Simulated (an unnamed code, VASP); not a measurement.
# BaF2 (Frankdicksonite): VASP beside the unnamed code, part 2 of 2

Wanted: the spread between two codes on one cell, functional and k mesh.

VASP 6.6.1 and the unnamed code.

So far: Starting point; VASP: elastic constants, LDA.

### 3. The unnamed code: elastic constants, LDA

Level of this step: the unnamed code beside VASP: Kohn-Sham DFT, plane waves, LDA (unnamed code).

The unnamed code runs on its default PAW (the set named soft_2) files.

The same cell, functional (in two slightly different forms), mesh and smearing now go to the unnamed code, which takes its cutoff from its data sets.

input.yaml

```yaml
crystal:
  lattice:
    - [0.0, 3.0449582385, 3.0449582385]
    - [3.0449582385, 0.0, 3.0449582385]
    - [3.0449582385, 3.0449582385, 0.0]
  atoms:
    - { symbol: Ba, position: [0.0, 0.0, 0.0] }
    - { symbol: F, position: [0.75, 0.75, 0.75] }
    - { symbol: F, position: [0.25, 0.25, 0.25] }
hamiltonian:
  xc: lda
  pseudopotentials: { kind: paw }
kpoints:
  mp_grid: { grid: [8, 8, 8] }
scf:
  occupations: { method: gaussian, width: 0.03 }
elastic:
  mode: relaxed_ion
  stencil: two_point
output:
  forces: true
  stress: true
```

Command:

```sh
$ dft run input.yaml --threads 4 --pin off --max-ram 9216MiB --backend cpu --events-out ev --progress --plain --runs-dir out
```

Numbers of over 12 decimals in the logs are rounded to 6 here.

The program printed:

```text
Engine: dft, aarch64-unknown-linux-gnu
Pseudopotentials: kind: paw
Pseudopotential: Ba, paw, valence charge 10, recommended cutoff 420 eV (normal), Ba.paw
Pseudopotential: F, paw, valence charge 7, recommended cutoff 420 eV (normal), F.paw
Functional definition: SPW92
  exchange = slater_x
  correlation = pw_c
Crystal: 3 atoms, lattice volume = 56.464 Å³
Basis set: ecut = 420 eV, 1067 PW (Γ)
Bands: 16, of which v1, the nominal top of the filled ones, is band 12 counted from 1 (11 counted from 0)
Symmetry: 48 space group operations
Space group: Fm-3m (ITA 225), of the structure as read, at distance tolerance 3.8e-5 Å
k-points: 29 of 512
Non-local potential: Ba, projectors of the file, l = 0: 3, l = 1: 2, l = 2: 2, l = 3: 2
Non-local potential: F, projectors of the file, l = 0: 2, l = 1: 2, l = 2: 1
PAW form: soft (Blöchl's): semilocal exchange-correlation on the pseudo side does not see the compensation charge
PAW frozen core: Ba, regenerated for the run's functional, and the local potential with it (the file was generated under x = pbe(κ = 0.804, μ = 0.219515), c = pbe(β = 0.066725))
PAW frozen core: F, regenerated for the run's functional, and the local potential with it (the file was generated under x = pbe(κ = 0.804, μ = 0.219515), c = pbe(β = 0.066725))
PAW one-centre angular grid: Ba, 194 points (default); XC on 64 Gauss nodes
PAW one-centre angular grid: F, 110 points (default); XC on 64 Gauss nodes
Initial density: superposition of atomic densities (neutral atoms: chi_scale 0, normalization atom), corrected by the library's trained network
Initial wavefunctions: pseudopotential atomic-orbital guess
Functional: x = slater, c = lda
SCF iter   1: F=—  HF=-7373.376617 eV  |F-HF|=—  |Δ(HF+E_count)|=         —  Δρ=1.66e-2  dr2=1.16e-1  ethr=1.77e-3  ⟨swp⟩=7.6  Hψ=3238  notcnv=0
preconditioner: auto → none  [insulator: Δε(μ)=6.400 eV  Ē_g=16.581 eV  σ=0.030 eV  W_gap=1.00  n_scr=14 (ndim 8)  ℏωp=24.2 eV  f_vac=0.129  D(μ)=0.00/eV (n_scr^D=0)  ε∞_Penn≈3.1]
SCF iter   2: F=—  HF=-7373.355623 eV  |F-HF|=—  |Δ(HF+E_count)|=   2.10e-2  Δρ=1.12e-2  dr2=3.90e-2  ethr=4.84e-4  ⟨swp⟩=2.8  Hψ=1161  notcnv=0
SCF iter   3: F=—  HF=-7373.344029 eV  |F-HF|=—  |Δ(HF+E_count)|=   1.16e-2  Δρ=1.45e-3  dr2=5.55e-4  ethr=1.62e-4  ⟨swp⟩=2.3  Hψ=773  notcnv=0
SCF iter   4: F=—  HF=-7373.343872 eV  |F-HF|=—  |Δ(HF+E_count)|=   1.56e-4  Δρ=1.61e-4  dr2=6.36e-6  ethr=2.31e-6  ⟨swp⟩=2.0  Hψ=1001  notcnv=0
SCF iter   5: F=—  HF=-7373.343871 eV  |F-HF|=—  |Δ(HF+E_count)|=   1.17e-6  Δρ=1.06e-5  dr2=5.62e-8  ethr=2.65e-8  ⟨swp⟩=2.1  Hψ=782  notcnv=0
SCF iter   6: F=—  HF=-7373.343870 eV  |F-HF|=—  |Δ(HF+E_count)|=   7.17e-7  Δρ=2.66e-6  dr2=2.01e-9  ethr=2.34e-10  ⟨swp⟩=2.0  Hψ=807  notcnv=0
SCF iter   7: F=—  HF=-7373.343870 eV  |F-HF|=—  |Δ(HF+E_count)|=  1.11e-10  Δρ=1.59e-7  dr2=5.14e-12  ethr=8.37e-12  ⟨swp⟩=2.7  Hψ=764  notcnv=0
SCF iter   8: F=-7373.343870 eV  HF=-7373.343870 eV  |F-HF|=2.73e-12  |Δ(HF+E_count)|=    0.00e0  Δρ=1.24e-8  dr2=3.01e-14  ethr=1.00e-12  ⟨swp⟩=5.4  Hψ=1912  notcnv=0
SCF 1 converged in 8 iterations: F = -7373.343870 eV  dr2 = 3.01e-14
  greatest PAW one-centre occupation: 0.956 electrons in one spin orbital (limit 2), on the Ba atom at site 0 (counted from 0), in its partial waves of l = 0
Crystal: 3 atoms, lattice volume = 56.351 Å³
Symmetry: 16 space group operations
k-points: 59 of 512
Initial density: handed on by an earlier stage of this run
Initial wavefunctions: those handed on with the density
iter 1 solved again at ethr=7.44e-8 eV; its pass at ethr=3.10e-3 eV (dr2=1.79e-5 eV) is discarded
SCF iter   1: F=—  HF=-7373.344918 eV  |F-HF|=—  |Δ(HF+E_count)|=         —  Δρ=1.68e-4  dr2=1.90e-5  ethr=7.44e-8  ⟨swp⟩=2.0  Hψ=6728  notcnv=0
preconditioner: auto → none  [insulator: Δε(μ)=6.678 eV  Ē_g=16.752 eV  σ=0.030 eV  W_gap=1.00  n_scr=14 (ndim 8)  ℏωp=24.2 eV  f_vac=0.109  D(μ)=0.00/eV (n_scr^D=0)  ε∞_Penn≈3.1]
SCF iter   2: F=—  HF=-7373.344914 eV  |F-HF|=—  |Δ(HF+E_count)|=   4.27e-6  Δρ=1.44e-4  dr2=5.90e-6  ethr=7.44e-8  ⟨swp⟩=2.6  Hψ=1560  notcnv=0
SCF iter   3: F=—  HF=-7373.344911 eV  |F-HF|=—  |Δ(HF+E_count)|=   2.82e-6  Δρ=3.90e-5  dr2=7.55e-7  ethr=2.46e-8  ⟨swp⟩=2.1  Hψ=1413  notcnv=0
SCF iter   4: F=—  HF=-7373.344911 eV  |F-HF|=—  |Δ(HF+E_count)|=   3.13e-7  Δρ=1.24e-5  dr2=6.87e-8  ethr=3.15e-9  ⟨swp⟩=2.2  Hψ=1402  notcnv=0
SCF iter   5: F=—  HF=-7373.344911 eV  |F-HF|=—  |Δ(HF+E_count)|=   8.41e-9  Δρ=1.86e-6  dr2=1.38e-9  ethr=2.86e-10  ⟨swp⟩=2.3  Hψ=1492  notcnv=0
SCF iter   6: F=—  HF=-7373.344911 eV  |F-HF|=—  |Δ(HF+E_count)|=  7.08e-10  Δρ=1.55e-7  dr2=1.01e-11  ethr=5.74e-12  ⟨swp⟩=2.4  Hψ=1506  notcnv=0
SCF iter   7: F=-7373.344911 eV  HF=-7373.344911 eV  |F-HF|=2.73e-12  |Δ(HF+E_count)|=  1.09e-11  Δρ=7.75e-9  dr2=2.62e-14  ethr=1.00e-12  ⟨swp⟩=3.6  Hψ=4335  notcnv=0
SCF 2 converged in 7 iterations: F = -7373.344911 eV  dr2 = 2.62e-14
Crystal: 3 atoms, lattice volume = 56.577 Å³
iter 1 solved again at ethr=8.75e-12 eV; its pass at ethr=3.10e-3 eV (dr2=2.10e-9 eV) is discarded
SCF iter   1: F=—  HF=-7373.342762 eV  |F-HF|=—  |Δ(HF+E_count)|=         —  Δρ=4.66e-6  dr2=2.33e-9  ethr=8.75e-12  ⟨swp⟩=3.5  Hψ=7442  notcnv=0
[...]
SCF iter   6: F=—  HF=-7373.343882 eV  |F-HF|=—  |Δ(HF+E_count)|=   5.66e-9  Δρ=3.26e-6  dr2=3.11e-9  ethr=1.09e-10  ⟨swp⟩=2.2  Hψ=2159  notcnv=0
SCF iter   7: F=—  HF=-7373.343882 eV  |F-HF|=—  |Δ(HF+E_count)|=  6.67e-10  Δρ=5.48e-7  dr2=8.14e-11  ethr=1.30e-11  ⟨swp⟩=2.0  Hψ=2096  notcnv=0
SCF iter   8: F=—  HF=-7373.343882 eV  |F-HF|=—  |Δ(HF+E_count)|=  1.73e-11  Δρ=5.89e-8  dr2=8.52e-13  ethr=3.39e-13 (applied; sched 1.00e-12)  ⟨swp⟩=2.0  Hψ=2341  notcnv=0
SCF iter   9: F=-7373.343882 eV  HF=-7373.343882 eV  |F-HF|=1.82e-12  |Δ(HF+E_count)|=  9.09e-13  Δρ=3.36e-9  dr2=2.46e-15  ethr=1.00e-12  ⟨swp⟩=5.0  Hψ=5839  notcnv=0
SCF 4 converged in 9 iterations: F = -7373.343882 eV  dr2 = 2.46e-15
relax step   1: F+E_penalty+E_count = -7373.34388168 eV  Δ(F+E_penalty+E_count) = +0.000e0 eV  max|allowed force component| = 5.614e-3 eV/Å  Δτ_max = 0.0000 Å  (9 SCF iters, accepted)
[...]
relax step   2: F+E_penalty+E_count = -7373.34387883 eV  Δ(F+E_penalty+E_count) = +2.842e-6 eV  max|allowed force component| = 6.595e-3 eV/Å  Δτ_max = 0.0029 Å  (8 SCF iters, rejected (line search))
[...]
relax step   3: F+E_penalty+E_count = -7373.34388915 eV  Δ(F+E_penalty+E_count) = -7.477e-6 eV  max|allowed force component| = 9.803e-8 eV/Å  Δτ_max = 0.0013 Å  (7 SCF iters, accepted)
[...]
relax step   1: F+E_penalty+E_count = -7373.34388168 eV  Δ(F+E_penalty+E_count) = +0.000e0 eV  max|allowed force component| = 5.614e-3 eV/Å  Δτ_max = 0.0000 Å  (9 SCF iters, accepted)
[...]
relax step   2: F+E_penalty+E_count = -7373.34388915 eV  Δ(F+E_penalty+E_count) = -7.476e-6 eV  max|allowed force component| = 6.435e-8 eV/Å  Δτ_max = 0.0013 Å  (7 SCF iters, accepted)
iter 1 solved again at ethr=1.00e-12 eV; its pass at ethr=3.10e-3 eV (dr2=1.38e-14 eV) is discarded
SCF iter   1: F=—  HF=-7373.343889 eV  |F-HF|=—  |Δ(HF+E_count)|=         —  Δρ=5.20e-9  dr2=8.77e-15  ethr=1.00e-12  ⟨swp⟩=1.0  Hψ=9540  notcnv=0
SCF iter   2: F=-7373.343889 eV  HF=-7373.343889 eV  |F-HF|=1.82e-12  |Δ(HF+E_count)|=  4.55e-12  Δρ=2.67e-9  dr2=1.44e-15  ethr=1.00e-12  ⟨swp⟩=4.9  Hψ=5665  notcnv=0
SCF 10 converged in 2 iterations: F = -7373.343889 eV  dr2 = 1.44e-15
SCF converged after 8 iterations
Free energy (F): -7373.343870 eV
Harris-Foulkes:  -7373.343870 eV  (|F-HF|=2.73e-12)
Internal energy: -7373.343870 eV  (E = F + TS)
E sigma→0 (E₀):  -7373.343870 eV
Fermi energy:    6.565442 eV
--- Per-component energies (eV) ---
  E_band       = -96.957054
  E_kinetic    = 581.374928
  E_local      = -1511.600220  (includes V_loc(G=0)·N_el)
  E_nonlocal   = 211.418592
  E_hartree    = 567.352722
  E_xc         = -324.914763
  E_vxc        = -340.399907  (∫ρ·V_xc dr)
  E_paw        = -5432.512707  (= ΣΔE_a)
  E_vpaw       = -172.459902  (= ΣTr[D̂ρ^β])
  E_aug_tail   = 0.004014  (compensation charges beyond the density's cutoff)
  E_ewald      = -1464.975455
  E_core_change = 0.509019  (= ΣΔE_core)
  E_smearing   = -0.000000  (= −TS)
  E_closure    = 0.000000  (closes the sum)
  Σ components = -7373.343870   (vs F -7373.343870, Δ=0.00e0)
--- Forces (eV/Å), atoms counted from 1 ---
  atom   1  Ba    -0.00000000    -0.00000000    -0.00000000
  atom   2  F     -0.00000000     0.00000000    -0.00000000
  atom   3  F     -0.00000000    -0.00000000     0.00000000
  max |Σ_I F_I| component: 3.70e-17 eV/Å
--- Stress (GPa, compression-positive) ---
       -1.532573      -0.000000       0.000000
        0.000000      -1.532573       0.000000
        0.000000       0.000000      -1.532573
  P = ⅓ Tr σ = -1.5326 GPa (-15.326 kbar)
--- Band table (eV; the first three rows and the last of 29) ---
  k-point 0: bands = [... 8 lower, 1.5172, 3.0835, 3.0835, 3.0835, 9.9024, 12.5991, 12.5991, 15.0629]
  k-point 1: bands = [... 8 lower, 1.7096, 2.9634, 3.0646, 3.0646, 10.2750, 12.5774, 12.5774, 14.8398]
  k-point 2: bands = [... 8 lower, 2.1704, 2.7284, 3.0352, 3.0352, 11.1115, 12.5559, 12.5559, 14.2892]
  k-point 28: bands = [... 8 lower, 2.8338, 2.8469, 2.8469, 2.9261, 10.6377, 13.2431, 13.3990, 13.3990]
--- Elastic constants: 2 strain directions × 2 members + reference (group order 48) ---
  dense FFT box of the reference and of every strained cell: 30×30×30
  strains applied: 11, 23; error gains: componentwise 1.00 (the most a stress slope's error grows in a printed constant), spectral 1.73 (1 for all six strains in a standard setting)
  C = ∂σ_k/∂η_j (tension-positive GPa; Voigt order 11 22 33 23 13 12):
        99.048     47.124     47.124      0.000     -0.000     -0.000
        47.124     99.048     47.124      0.000     -0.000      0.000
        47.124     47.124     99.048      0.000      0.000      0.000
        -0.000      0.000      0.000     28.135      0.000     -0.000
         0.000     -0.000     -0.000     -0.000     28.135      0.000
         0.000     -0.000      0.000     -0.000     -0.000     28.135
  reference stress σ⁰ (GPa):      1.533      1.533      1.533     -0.000     -0.000      0.000
  C* (energy form; C + prestress term) asymmetry max|C*_kj − C*_jk| = 1.421e-14 GPa — a small one proves nothing (zero by symmetry where the batch's group is 432, −43m or m−3m); a large one is finite-difference/SCF noise where every solve meets its electron count
  moduli (Voigt/Reuss/Hill, GPa): K = 64.43/64.43/64.43   G = 27.27/27.22/27.24   E = 71.64   ν = 0.315
  mechanically stable: yes (min eigenvalue of sym C = 28.13 GPa)
  strain η (Voigt 11):  stress-route row diagonal C_11 = 99.05 GPa, energy-path curvature d²(F+E_count+ΔE)/dδ²/Ω₀ = 100.39 GPa
         δ    σ_11 (GPa)             F (eV)   n_scf  n_hpsi   n_pw
    -2.000e-3       1.3337       -7373.3449111       7   19766   1121   relax 0 steps, max|allowed force component| 5.55e-17 eV/Å
     2.000e-3       1.7299       -7373.3427623       5   17216   1124   relax 0 steps, max|allowed force component| 5.55e-17 eV/Å
  strain η (Voigt 23):  stress-route row diagonal C_44 = 28.13 GPa, energy-path curvature d²(F+E_count+ΔE)/dδ²/Ω₀ = 28.69 GPa
         δ    σ_23 (GPa)             F (eV)   n_scf  n_hpsi   n_pw
    -2.000e-3      -0.0563       -7373.3438892       2   17329   1124   relax 3 steps, max|allowed force component| 9.80e-8 eV/Å
     2.000e-3       0.0563       -7373.3438892       2   17299   1124   relax 2 steps, max|allowed force component| 6.43e-8 eV/Å
```

Elapsed: 9.3 s, on 4 threads of Arm Neoverse V1, shared host; peak memory 0.4 GiB.

### 4. Differences

Known differences besides the PAW data sets themselves: the two LDA forms differ slightly; the cutoff is 420 eV in the unnamed code and 800 eV in VASP; the unnamed code makes its cores anew for this functional, VASP keeps those of its LDA data sets. Total energies have different zeros and are not compared.

Both answers:

| quantity | unnamed code | VASP | difference |
| --- | --- | --- | --- |
| C11 (GPa) | 99.0 | 106.1 | -6.63 % |
| C22 (GPa) | 99.0 | 106.1 | -6.63 % |
| C33 (GPa) | 99.0 | 106.1 | -6.63 % |
| C12 (GPa) | 47.1 | 54.8 | -14.00 % |
| C13 (GPa) | 47.1 | 54.8 | -14.00 % |
| C23 (GPa) | 47.1 | 54.8 | -14.00 % |
| C44 (GPa) | 28.1 | 29.6 | -5.06 % |
| C55 (GPa) | 28.1 | 29.6 | -5.06 % |
| C66 (GPa) | 28.1 | 29.6 | -5.06 % |

### 5. What moves the difference

The difference is large enough to ask for its cause, so further runs change the set-up of one program at a time, as the table lists.

| run | difference in C12 (%) |
| --- | --- |
| as above | -14 |
| cores kept as stored, as VASP does, whose cores stay as stored | -14 |
| unnamed code's larger PAW set (cutoff 1300 eV) | -14 |
| norm-conserving potentials (cutoff 1143 eV) | -16 |

Wall times of the further runs, in the table's order: the unnamed code 9.3 s, the unnamed code 47 s and the unnamed code 35 s, on 4 threads of Arm Neoverse V1, shared host.

### 6. Outcome

| Property | Result |
| --- | --- |
| difference in C12 (elastic constants, LDA) | -14 % |

In words: The difference in C12 is -14 % (elastic constants, LDA), beyond the 5 % picked in this series as the mark of a large difference. For elastic constants, LDA: no further run halves the difference in C12; only the unnamed code's side was varied, and the unnamed code's runs with other potentials lie closer to each other than to VASP, which for this quantity points to VASP's side; this was not tested here. How closely two codes agree says nothing of how well the functional describes the real material.

[Lines on the potential files, build, host, timing and source positions are cut from VASP's logs without a mark.]

[Logs are printed without paths, hosts, clocks, repeated set-up lines and the standing remarks that a program may print on its own settings, such as how far it seeks lower states.]

[Hosts, paths, dates, database ids (printed as entryN), source tags and the programs' standing remarks are cut or masked in the printed files.]
